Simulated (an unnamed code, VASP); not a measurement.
# Nb (bcc): VASP beside the unnamed code

One calculation is typed for both programs; each brings its own data sets. How far apart do they land? The cell is taken from a series of runs on this material, whose earlier steps may have relaxed, scaled, displaced or heated it; both programs get it as it stands.

Method: plane waves, with VASP 6.6.1 beside it; r2SCAN0, in the unnamed code.

### 1. Starting point

The structure is cubic, space group Im-3m (No. 229). Conventional cell: a = 3.302 Å, b = 3.302 Å, c = 3.302 Å, α = 90.00°, β = 90.00°, γ = 90.00°. Nb has 8 Nb at 2.86 Å nearest.

Coordinates:

```cif
data_structure
_symmetry_space_group_name_H-M 'Im-3m'
_symmetry_Int_Tables_number 229
_cell_length_a 3.3018
_cell_length_b 3.3018
_cell_length_c 3.3018
_cell_angle_alpha 90.000
_cell_angle_beta 90.000
_cell_angle_gamma 90.000
_cell_volume 36.00
loop_
_atom_site_label
_atom_site_type_symbol
_atom_site_symmetry_multiplicity
_atom_site_Wyckoff_symbol
_atom_site_fract_x
_atom_site_fract_y
_atom_site_fract_z
_atom_site_occupancy
Nb1 Nb 2 a 0.00000 0.00000 0.00000 1
```

### 2. VASP: single point, r2SCAN0

A single point takes one fixed geometry, so differences don't come from the geometry; what else differs is listed under the comparison.

Lines of VASP's logs that name or quote its potential files are left out.

The run reads the wave functions of an earlier VASP run, which isn't shown here.

INCAR

```
SYSTEM = Nb
PREC = Accurate
ENCUT = 400
EDIFF = 1E-06
NELM = 100
ISMEAR = -1
SIGMA = 0.05
LREAL = .FALSE.
ALGO = Normal
LHFCALC = .TRUE.
AEXX = 0.25
METAGGA = R2SCAN
LASPH = .TRUE.
NBANDS = 12
PRECFOCK = Fast
LORBIT = 11
LWAVE = .FALSE.
LCHARG = .FALSE.
KPAR = 8
ISIF = 2
```

POSCAR

```
Nb
1.0
   -1.6509210365      1.6509210365      1.6509210365
    1.6509210365     -1.6509210365      1.6509210365
    1.6509210365      1.6509210365     -1.6509210365
Nb
1
Direct
    0.0000000000      0.0000000000      0.0000000000
```

KPOINTS

```
Automatic mesh
0
Gamma
9 9 9
0 0 0
```

PAW data sets: Nb_sv (PBE family, release 64).

Run with:

```console
$ mpirun -np 8 vasp_std
```

Numbers of over 12 decimals in the logs are rounded to 6 here.

The program printed:

```text
[banner, memory and clock lines left out]
running    8 mpi-ranks, on    1 nodes
 distrk:  each k-point on    1 cores,    8 groups
 distr:  one band on    1 cores,    1 groups

 POSCAR found type information on POSCAR Nb
 POSCAR found :  1 types and       1 ions
|                                                                             |
|           W    W    AA    RRRRR   N    N  II  N    N   GGGG   !!!           |
|           W    W   A  A   R    R  NN   N  II  NN   N  G    G  !!!           |
|           W    W  A    A  R    R  N N  N  II  N N  N  G       !!!           |
|           W WW W  AAAAAA  RRRRR   N  N N  II  N  N N  G  GGG   !            |
|           WW  WW  A    A  R   R   N   NN  II  N   NN  G    G                |
|           W    W  A    A  R    R  N    N  II  N    N   GGGG   !!!           |
|                                                                             |
|     For optimal performance we recommend to set                             |
|       NCORE = 2 up to number-of-cores-per-socket                            |
|     NCORE specifies how many cores store one orbital (NPAR=cpu/NCORE).      |
|     This setting can greatly improve the performance of VASP for DFT.       |
|     The default, NCORE=1 might be grossly inefficient on modern             |
|     multi-core architectures or massively parallel machines. Do your        |
|     Unfortunately you need to use the default for GW and RPA                |
|     calculations (for HF NCORE is supported but not extensively tested      |
|     yet).                                                                   |
|                                                                             |

|                                                                             |
|               ----> ADVICE to this user running VASP <----                  |
|                                                                             |
|     You enforced a specific xc type in the INCAR file but a different       |
|     [... a line on the potential file left out ...]
|     I HOPE YOU KNOW WHAT YOU ARE DOING!                                     |
|                                                                             |

 LDA part: xc-table for (None), standard interpolation
 found WAVECAR, reading the header
 POSCAR, INCAR and KPOINTS ok, starting setup
 FFT: planning ... GRIDC
 FFT: planning ... GRID_SOFT
 FFT: planning ... GRID
 reading WAVECAR
 the WAVECAR file was read successfully
 initial charge from wavefunction
 entering main loop
       N       E                     dE             d eps       ncg     rms          rms(c)
DAV:   1    -0.240722642591E+02   -0.24072E+02   -0.34433E-01  1212   0.786E+00    0.161E+00
DAV:   2    -0.240789493339E+02   -0.66851E-02   -0.13013E-02  1084   0.148E+00    0.862E-01
DAV:   3    -0.240747627996E+02    0.41865E-02   -0.67662E-03  1300   0.104E+00    0.335E-01
DAV:   4    -0.240742368490E+02    0.52595E-03   -0.17529E-03  1336   0.483E-01    0.124E-01
DAV:   5    -0.240742109034E+02    0.25946E-04   -0.23023E-04  1340   0.158E-01    0.561E-02
DAV:   6    -0.240742136494E+02   -0.27460E-05   -0.26588E-05  1164   0.479E-02    0.311E-02
DAV:   7    -0.240742163352E+02   -0.26858E-05   -0.43338E-06   952   0.197E-02    0.185E-02
DAV:   8    -0.240742181591E+02   -0.18239E-05   -0.10858E-06   496   0.114E-02    0.114E-02
DAV:   9    -0.240742192847E+02   -0.11256E-05   -0.55728E-07   496   0.877E-03    0.702E-03
DAV:  10    -0.240742199409E+02   -0.65625E-06   -0.20034E-07   484   0.586E-03
   1 F= -.24074220E+02 E0= -.24072842E+02  d E =-.275502E-02
```

OUTCAR, selected parts (step 2):

```text
ion  position               nearest neighbor table
   1  0.000  0.000  0.000-

  LATTYP: Found a body centered cubic cell.
 ALAT       =     3.3018420730

 Subroutine GETGRP returns: Found 48 space group operations
 (whereof 48 operations were pure point group operations)

The static configuration has the point symmetry O_h .

 Found     35 irreducible k-points:

   k-points           NKPTS =     35   k-points in BZ     NKDIM =    729   number of bands    NBANDS=     12

   dimension x,y,z NGX =    20 NGY =   20 NGZ =   20
   dimension x,y,z NGXF=    40 NGYF=   40 NGZF=   40

   ENCUT  =  400.0 eV  29.40 Ry    5.42 a.u.   4.66  4.66  4.66*2*pi/ulx,y,z

   NELECT =      13.0000    total number of electrons

 k-points in reciprocal lattice and weights: Automatic mesh
   0.00000000  0.00000000  0.00000000       0.001
   0.11111111  0.00000000  0.00000000       0.016
   0.22222222  0.00000000  0.00000000       0.016
   0.33333333  0.00000000  0.00000000       0.016
   0.44444444  0.00000000  0.00000000       0.016
   0.11111111  0.11111111  0.00000000       0.033
   0.22222222  0.11111111 -0.00000000       0.066
   0.33333333  0.11111111 -0.00000000       0.066
   0.44444444  0.11111111  0.00000000       0.033
[...]
-0.44444444 -0.44444444  0.33333333       0.011
  -0.44444444  0.44444444  0.44444444       0.008

  exchange ACFDT corr.  =         0.00000000  see jH, gK, PRB 81, 115126

 average (electrostatic) potential at core
       1 -74.8852

 E-fermi :  11.0240

 k-point     1 :       0.0000    0.0000    0.0000
  band No.  band energies     occupation
      1     -48.8012      2.00000
      2     -22.0561      2.00000
      3     -22.0561      2.00000
      4     -22.0561      2.00000
      5       3.4390      2.00000
      6      12.0847      0.00000
      7      12.0847      0.00000
      8      12.0847      0.00000
      9      15.7774      0.00000
     10      15.7774      0.00000
    ...

 k-point     2 :       0.1111    0.0000    0.0000
  band No.  band energies     occupation
      1     -48.7673      2.00000
      2     -22.2611      2.00000
      3     -22.1159      2.00000
      4     -22.0575      2.00000
      5       4.0216      2.00000
      6      11.5574      0.00005
      7      11.8283      0.00000
      8      12.6315      0.00000
      9      15.2706      0.00000
     10      15.7531      0.00000
    ...

 k-point     3 :       0.2222    0.0000    0.0000
  band No.  band energies     occupation
    ...
      3     -22.2640      2.00000
      4     -22.0599      2.00000
      5       5.4154      2.00000
      6      10.1052      2.00000
      7      10.7577      1.99032
      8      14.2137      0.00000
      9      15.0167      0.00000
     10      15.8074      0.00000
     11      27.5151      0.00000
     12      29.3455      0.00000

  Total       -0.4206562     -0.4206562     -0.4206562      0.0000000      0.0000000      0.0000000
  in kB      -37.4454458    -37.4454458    -37.4454458      0.0000000      0.0000000      0.0000000
  external PRESSURE =     -37.4454458 kB  Pullay stress =       0.0000000 kB

  energy-cutoff  :      400.00
  volume of cell :       18.00
      direct lattice vectors                 reciprocal lattice vectors
    -1.650921036  1.650921036  1.650921036     0.000000000  0.302861245  0.302861245
     1.650921036 -1.650921036  1.650921036     0.302861245  0.000000000  0.302861245
     1.650921036  1.650921036 -1.650921036     0.302861245  0.302861245  0.000000000

 POSITION                                       TOTAL-FORCE (eV/Angst)
 -----------------------------------------------------------------------------------
      0.00000      0.00000      0.00000         0.000000      0.000000      0.000000
 -----------------------------------------------------------------------------------
    total drift:                                0.000000     -0.000000     -0.000000

  FREE ENERGIE OF THE ION-ELECTRON SYSTEM (eV)
  ---------------------------------------------------
  free  energy   TOTEN  =       -24.0742199409 eV

  energy  without entropy=      -24.0714649163  energy(sigma->0) =      -24.07284243

 total charge
# of ion       s       p       d       tot
------------------------------------------
    1        2.214   6.009   2.465  10.687

[... 3 further parts left out ...]
```

The run ends at a pressure of -3.74 GPa.

[end of part 1 of 2]

[Lines on the potential files, build, host, timing and source positions are cut from VASP's logs without a mark.]

[Logs are printed without paths, hosts, clocks, repeated set-up lines and the standing remarks that a program may print on its own settings, such as how far it seeks lower states.]

[Hosts, paths, dates, database ids (printed as entryN), source tags and the programs' standing remarks are cut or masked in the printed files.]

[VASP runs that did not converge can be left out without a line of their own.]
